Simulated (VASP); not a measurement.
# CsCaH3 (Pm-3m) in VASP: a series of runs

CsCaH3 is run at these levels: r2SCAN; tasks: single point.

All numbers are computed with VASP 6.6.1; they aren't measurements. Logs are shortened: lines on timing, memory, paths and dates and some standing lists are left out, and cuts for length are marked.

**1. The cell of the first run**

Symmetry: Pm-3m, No. 221, cubic system. Conventional cell: a = 3.807 Å, b = 3.807 Å, c = 3.807 Å, α = 90.00°, β = 90.00°, γ = 90.00°. Within 3.5 Å of Cs (site symmetry m-3m) lie 12 H at 2.69 Å and 8 Ca at 3.30 Å. Within 2.5 Å of Ca (site symmetry m-3m) lie 6 H at 1.90 Å. H (site symmetry 4/mmm) has 2 Ca at 1.90 Å within 2.5 Å.

**2. Single point, r2SCAN**

Contents of POSCAR:

```
CsCaH3
1.0
    3.8073730852      0.0000000000      0.0000000000
    0.0000000000      3.8073730852      0.0000000000
    0.0000000000      0.0000000000      3.8073730852
Cs Ca H
1 1 3
Direct
    0.0000000000      0.0000000000      0.0000000000
    0.5000000000      0.5000000000      0.5000000000
    0.5000000000      0.0000000000      0.5000000000
    0.0000000000      0.5000000000      0.5000000000
    0.5000000000      0.5000000000      0.0000000000
```

Contents of INCAR.step1:

```
SYSTEM = CsCaH3
PREC = Accurate
ENCUT = 520
ISMEAR = 0
SIGMA = 0.1
LREAL = .FALSE.
LASPH = .TRUE.
NELM = 60
NBANDS = 19
GGA = PE
ALGO = Normal
EDIFF = 1E-4
LWAVE = .TRUE.
LCHARG = .FALSE.
```

Contents of INCAR.step2:

```
SYSTEM = CsCaH3
PREC = Accurate
ENCUT = 520
EDIFF = 1E-6
ISMEAR = 0
SIGMA = 0.1
LREAL = .FALSE.
LASPH = .TRUE.
NELM = 60
ALGO = Normal
ISIF = 2
LWAVE = .FALSE.
LCHARG = .TRUE.
METAGGA = R2SCAN
LMIXTAU = .TRUE.
LELF = .TRUE.
LVHAR = .TRUE.
NBANDS = 19
ISTART = 1
```

Contents of KPOINTS:

```
Automatic mesh
0
G
  6 6 6
  0 0 0
```

Potentials or basis: VASP PAW PBE potentials, release 64 (Cs_sv, Ca_sv, H).

On the command line:

```
> cat potpaw_PBE.64/Cs_sv/POTCAR potpaw_PBE.64/Ca_sv/POTCAR potpaw_PBE.64/H/POTCAR > POTCAR
> cp INCAR.step1 INCAR
> mpirun -np 1 vasp_std > vasp.out
> cp INCAR.step2 INCAR
> mpirun -np 1 vasp_std > vasp.out
```

OUTCAR:

```text
SYSTEM = CsCaH3
   PREC = Accurate
   ENCUT = 520
   EDIFF = 1E-6
   ISMEAR = 0
   LREAL = .FALSE.
   LASPH = .TRUE.
   NELM = 60
   ISIF = 2
   METAGGA = R2SCAN
   ISTART = 1

 ion  position               nearest neighbor table
   1  0.000  0.000  0.000-
   2  0.500  0.500  0.500-   3 1.90   4 1.90   5 1.90   5 1.90   3 1.90   4 1.90
   3  0.500  0.000  0.500-   2 1.90   2 1.90
   4  0.000  0.500  0.500-   2 1.90   2 1.90
   5  0.500  0.500  0.000-   2 1.90   2 1.90

  LATTYP: Found a simple cubic cell.
 ALAT       =     3.8073730852

  Lattice vectors:

 A1 = (   3.8073730852,   0.0000000000,   0.0000000000)
 A2 = (   0.0000000000,   3.8073730852,   0.0000000000)
 A3 = (   0.0000000000,   0.0000000000,   3.8073730852)

Analysis of symmetry for initial positions (statically):
=====================================================================
 Subroutine PRICEL returns:
 Original cell was already a primitive cell.

 Routine SETGRP: Setting up the symmetry group for a
 simple cubic supercell.

 Subroutine GETGRP returns: Found 48 space group operations
 (whereof 48 operations were pure point group operations)
 out of a pool of 48 trial point group operations.

The static configuration has the point symmetry O_h .

Analysis of symmetry for dynamics (positions and initial velocities):
=====================================================================
 Subroutine PRICEL returns:
 Original cell was already a primitive cell.

 Routine SETGRP: Setting up the symmetry group for a
 simple cubic supercell.

 Subroutine GETGRP returns: Found 48 space group operations
 (whereof 48 operations were pure point group operations)
 out of a pool of 48 trial point group operations.

The dynamic configuration has the point symmetry O_h .

 Subroutine INISYM returns: Found 48 space group operations
 (whereof 48 operations are pure point group operations),
 and found     1 'primitive' translations

----------------------------------------------------------------------------------------

                                     Primitive cell

  volume of cell :      55.1920

  direct lattice vectors                    reciprocal lattice vectors
     3.807373085  0.000000000  0.000000000     0.262648282  0.000000000  0.000000000
     0.000000000  3.807373085  0.000000000     0.000000000  0.262648282  0.000000000
     0.000000000  0.000000000  3.807373085     0.000000000  0.000000000  0.262648282

  length of vectors
     3.807373085  3.807373085  3.807373085     0.262648282  0.262648282  0.262648282

  position of ions in fractional coordinates (direct lattice)
     0.000000000  0.000000000  0.000000000
     0.500000000  0.500000000  0.500000000
     0.500000000  0.000000000  0.500000000
     0.000000000  0.500000000  0.500000000
     0.500000000  0.500000000  0.000000000

  ion indices of the primitive-cell ions
   primitive index   ion index
                 1           1
                 2           2
                 3           3
                 4           4
                 5           5

----------------------------------------------------------------------------------------

 KPOINTS: Automatic mesh

Automatic generation of k-mesh.
 Grid dimensions read from file:
 generate k-points for:    6    6    6

 Generating k-lattice:

  Cartesian coordinates                     Fractional coordinates (reciprocal lattice)
     0.043774714  0.000000000  0.000000000     0.166666667  0.000000000  0.000000000
     0.000000000  0.043774714  0.000000000     0.000000000  0.166666667  0.000000000
     0.000000000  0.000000000  0.043774714     0.000000000  0.000000000  0.166666667

  Length of vectors
     0.043774714  0.043774714  0.043774714

  Shift w.r.t. Gamma in fractional coordinates (k-lattice)
     0.000000000  0.000000000  0.000000000

 Subroutine IBZKPT returns following result:
 ===========================================

 Found     20 irreducible k-points:

 Following reciprocal coordinates:
            Coordinates               Weight
  0.000000  0.000000  0.000000      1.000000
  0.166667  0.000000  0.000000      6.000000
  0.333333  0.000000  0.000000      6.000000
  0.500000  0.000000  0.000000      3.000000
  0.166667  0.166667  0.000000     12.000000
  0.333333  0.166667  0.000000     24.000000
[... 12 lines left out ...]
  0.500000  0.500000  0.333333      6.000000
  0.500000  0.500000  0.500000      1.000000
   k-points           NKPTS =     20   k-points in BZ     NKDIM =     20   number of bands    NBANDS=     19
   number of dos      NEDOS =    301   number of ions     NIONS =      5
   total plane-waves  NPLWV =  21952
   dimension x,y,z NGX =    28 NGY =   28 NGZ =   28
   dimension x,y,z NGXF=    56 NGYF=   56 NGZF=   56
   ions per type =               1   1   3
   NGX,Y,Z   is equivalent  to a cutoff of  12.23, 12.23, 12.23 a.u.
   NGXF,Y,Z  is equivalent  to a cutoff of  24.45, 24.45, 24.45 a.u.
 SYSTEM =  CsCaH3
   PREC   = accura    normal or accurate (medium, high low for compatibility)
   ISTART =      1    job   : 0-new  1-cont  2-samecut
   ICHARG =      0    charge: 1-file 2-atom 10-const
   ISPIN  =      1    spin polarized calculation?
   LNONCOLLINEAR =      F non collinear calculations
   LSORBIT =      F    spin-orbit coupling
   LASPH  =      T    aspherical Exc in radial PAW
   ENCUT  =  520.0 eV  38.22 Ry    6.18 a.u.   7.08  7.08  7.08*2*pi/ulx,y,z
   NELM   =     60;   NELMIN=  2; NELMDL=  0     # of ELM steps
   EDIFF  = 0.1E-05   stopping-criterion for ELM
   LREAL  =      F    real-space projection
   EDIFFG = 0.1E-04   stopping-criterion for IOM
   NSW    =      0    number of steps for IOM
   IBRION =     -1    ionic relax: 0-MD 1-quasi-New 2-CG
   NFREE  =      0    steps in history (QN), initial steepest desc. (CG)
   ISIF   =      2    stress and relaxation
   ISYM   =      2    0-nonsym 1-usesym 2-fastsym
   POTIM  = 0.5000    time-step for ionic-motion
   TEBEG  =    0.0;   TEEND  =   0.0 temperature during run
   PSTRESS=    0.0 pullay stress
   NELECT =      22.0000    total number of electrons
   NUPDOWN=      -1.0000    fix difference up-down
   EMIN   =  10.00;   EMAX   =-10.00  energy-range for DOS
   EFERMI =   0.00;   METHOD = LEGACY
   ISMEAR =     0;   SIGMA  =   0.10  broadening in eV -4-tet -1-fermi 0-gaus
   EFERMI_NEDOS =   21; number of points for ismear=-14 and -15
   IALGO  =     38    algorithm
   IMIX   =      4    mixing-type and parameters
     AMIX     =   0.40;   BMIX     =  1.00
     AMIX_MAG =   1.60;   BMIX_MAG =  1.00
  volume/ion in A,a.u.               =      11.04        74.49
  Fermi-wavevector in a.u.,A,eV,Ry     =   1.204824  2.276787 19.750230  1.451601
  Thomas-Fermi vector in A             =   2.340538
   LORBIT       =      0    0 simple, 1 ext, 2 COOP (PROOUT), +10 PAW based schemes
   METAGGA = R2SCAN    functional components
   LHFCALC =     F    Hartree Fock is set to
   AEXX    =    0.0000 exact exchange contribution
   IVDW    =     0    specifies the selected vdW correction
   LEPSILON=     F    determine dielectric tensor
   LRPA    =     F    only Hartree local field effects (RPA)
 non-spin polarized calculation
 Gauss-broadening in eV      SIGMA  =   0.10
  energy-cutoff  :      520.00
  volume of cell :       55.19
 maximum number of plane-waves:      1503
   NGX = 15   NGY = 15   NGZ = 15

 number of electron      22.0000002 magnetization

 Free energy of the ion-electron system (eV)
  ---------------------------------------------------
  ext. energy  EPLUGINS =         0.00000000
  ---------------------------------------------------
  free energy    TOTEN  =       -41.44483368 eV

  energy without entropy =      -41.44483368  energy(sigma->0) =      -41.44483368

 E-fermi :   4.3322     XC(G=0): -11.0750

 val. band max:        3.7496502536   @ k =   0.5000   0.5000   0.0000
 cond. band min:       5.8862122631   @ k =   0.5000   0.5000   0.0000
 fundamental gap:      2.1365620095
 Fermi energy:         4.3322239701

 k-point     1 :       0.0000    0.0000    0.0000
  band No.  band energies     occupation
      1     -36.2633      2.00000
      2     -18.4252      2.00000
      3     -16.5493      2.00000
      4     -16.5493      2.00000
      5     -16.5493      2.00000
      6      -4.2139      2.00000
[... 11 lines left out ...]
     18      14.6757      0.00000
     19      14.6757      0.00000

 k-point     2 :       0.1667    0.0000    0.0000
  band No.  band energies     occupation
      1     -36.2593      2.00000
      2     -18.4238      2.00000
      3     -16.5554      2.00000
      4     -16.5437      2.00000
      5     -16.5437      2.00000
      6      -5.0443      2.00000
[... 11 lines left out ...]
     18      12.5699      0.00000
     19      13.3093      0.00000

 k-point     3 :       0.3333    0.0000    0.0000
  band No.  band energies     occupation
      1     -36.2513      2.00000
      2     -18.4303      2.00000
      3     -16.5500      2.00000
      4     -16.5324      2.00000
      5     -16.5324      2.00000
      6      -6.1776      2.00000
[... 11 lines left out ...]
     18      11.4828      0.00000
     19      13.0244      0.00000

 k-point     4 :       0.5000    0.0000    0.0000
  band No.  band energies     occupation
      1     -36.2473      2.00000
      2     -18.4380      2.00000
      3     -16.5382      2.00000
      4     -16.5267      2.00000
      5     -16.5267      2.00000
      6      -6.6294      2.00000
[... 319 lines left out ...]
     18      13.2055      0.00000
     19      14.5984      0.00000

 k-point    19 :       0.5000    0.5000    0.3333
  band No.  band energies     occupation
      1     -36.2214      2.00000
      2     -17.8917      2.00000
      3     -16.8020      2.00000
      4     -16.8020      2.00000
      5     -16.7230      2.00000
      6      -5.5848      2.00000
[... 11 lines left out ...]
     18      14.1899      0.00000
     19      14.8161      0.00000

 k-point    20 :       0.5000    0.5000    0.5000
  band No.  band energies     occupation
      1     -36.2177      2.00000
      2     -17.8439      2.00000
      3     -16.7912      2.00000
      4     -16.7912      2.00000
      5     -16.7912      2.00000
      6      -5.5378      2.00000
[... 11 lines left out ...]
     18      14.9171      0.00000
     19      14.9171      0.00000

------------------------ aborting loop because EDIFF is reached ----------------------------------------

  FORCE on cell =-STRESS in cart. coord.  units (eV):
  Direction    XX          YY          ZZ          XY          YZ          ZX
  --------------------------------------------------------------------------------------
  -------------------------------------------------------------------------------------
  Total       14.1060356     14.1060356     14.1060356      0.0000000     -0.0000000      0.0000000
  in kB      409.4861823    409.4861823    409.4861823      0.0000000     -0.0000000      0.0000000
  external PRESSURE =     409.4861823 kB  Pullay stress =       0.0000000 kB

 VOLUME and BASIS-vectors are now :
 -----------------------------------------------------------------------------
  energy-cutoff  :      520.00
  volume of cell :       55.19
      direct lattice vectors                 reciprocal lattice vectors
     3.807373085  0.000000000  0.000000000     0.262648282  0.000000000  0.000000000
     0.000000000  3.807373085  0.000000000     0.000000000  0.262648282  0.000000000
     0.000000000  0.000000000  3.807373085     0.000000000  0.000000000  0.262648282

 POSITION                                       TOTAL-FORCE (eV/Angst)
 -----------------------------------------------------------------------------------
      0.00000      0.00000      0.00000         0.000000      0.000000      0.000000
      1.90369      1.90369      1.90369         0.000000      0.000000      0.000000
      1.90369      0.00000      1.90369         0.000000      0.000000      0.000000
      0.00000      1.90369      1.90369         0.000000      0.000000      0.000000
      1.90369      1.90369      0.00000         0.000000      0.000000      0.000000
 -----------------------------------------------------------------------------------
    total drift:                                0.000000      0.000000      0.000000

  FREE ENERGIE OF THE ION-ELECTRON SYSTEM (eV)
  ---------------------------------------------------
  free  energy   TOTEN  =       -41.4448336794 eV

  energy  without entropy=      -41.4448336794  energy(sigma->0) =      -41.44483368
```

Wall time 2.1 min (1 thread of Intel Xeon 8259CL, shared host); peak memory 0.18 GiB.

What came out:

```yaml
Free_energy: -41.4448 eV
Pressure: 40.9 GPa
Band_gap_on_the_k_mesh: 2.14 eV
```

Caveat: the cell stands under pressure; the PAW data sets were made with another functional, which shifts forces and pressure a little; spin-orbit coupling is left out, which moves the levels of the heavy elements. A k mesh can miss the band edges.

**3. Single point, r2SCAN**

This run uses another cell than the first one, of 11.93 Å³/atom.

POSCAR, as its differences from that of step 2:

```diff
@@ -2,5 +2,5 @@
 1.0
-    3.8073730852      0.0000000000      0.0000000000
-    0.0000000000      3.8073730852      0.0000000000
-    0.0000000000      0.0000000000      3.8073730852
+    3.9077119349      0.0000000000      0.0000000000
+    0.0000000000      3.9077119349      0.0000000000
+    0.0000000000      0.0000000000      3.9077119349
 Cs Ca H
```

Contents of INCAR.step1:

```
ALGO = Normal ; EDIFF = 1E-4
ENCUT = 520 ; GGA = PE
ISMEAR = 0 ; LASPH = T
LCHARG = F ; LREAL = F
LWAVE = T ; NBANDS = 19
NELM = 80 ; PREC = Accurate
SIGMA = 0.1
```

Contents of INCAR.step2:

```
ALGO = Normal ; EDIFF = 1E-6
ENCUT = 520 ; ISIF = 2
ISMEAR = 0 ; ISTART = 1
LASPH = T ; LCHARG = F
LMIXTAU = T ; LREAL = F
LWAVE = F ; METAGGA = R2SCAN
NBANDS = 19 ; NELM = 80
PREC = Accurate ; SIGMA = 0.1
```

Contents of KPOINTS:

```
k-points
0
Gamma
  6 6 6
```

Potentials or basis: VASP PAW PBE potentials, release 64 (Cs_sv, Ca_sv, H).

On the command line:

```
> cat potpaw_PBE.64/Cs_sv/POTCAR potpaw_PBE.64/Ca_sv/POTCAR potpaw_PBE.64/H/POTCAR > POTCAR
> cp INCAR.step1 INCAR
> mpirun -np 1 vasp_std > vasp.out
> cp INCAR.step2 INCAR
> mpirun -np 1 vasp_std > vasp.out
```

Run time: 2.5 min. Hardware: 1 thread of Intel Xeon 8259CL, shared host; peak memory 0.18 GiB.

It converged, with:

```
Free energy            : -42.4437 eV
Pressure               : 30.7 GPa
Band gap on the k mesh : 2.45 eV
```

Levels at points of the mesh, in eV from the valence-band top:
| k point | band 7 | band 8 | band 9 | band 10 | band 11 | band 12 | band 13 | band 14 | band 15 | band 16 |
| --- | --- | --- | --- | --- | --- | --- | --- | --- | --- | --- |
| (0.00, 0.00, 0.00) | -7.72 | -7.72 | -4.19 | -2.97 | -2.97 | 6.06 | 6.06 | 6.06 | 6.79 | 6.79 |
| (0.50, 0.00, 0.00) | -7.64 | -7.64 | -2.43 | -1.73 | -1.25 | 3.95 | 5.87 | 5.87 | 6.15 | 6.15 |
| (0.50, 0.50, 0.00) | -9.01 | -7.44 | -3.69 | 0.00 | 0.00 | 2.45 | 3.88 | 3.88 | 6.39 | 7.04 |
| (0.50, 0.50, 0.50) | -8.81 | -8.81 | -1.90 | -1.90 | -1.90 | 5.84 | 5.84 | 5.84 | 7.14 | 7.14 |

Caveat: the cell stands under pressure; the PAW data sets were made with another functional, which shifts forces and pressure a little; spin-orbit coupling is left out, which moves the levels of the heavy elements. A k mesh can miss the band edges.
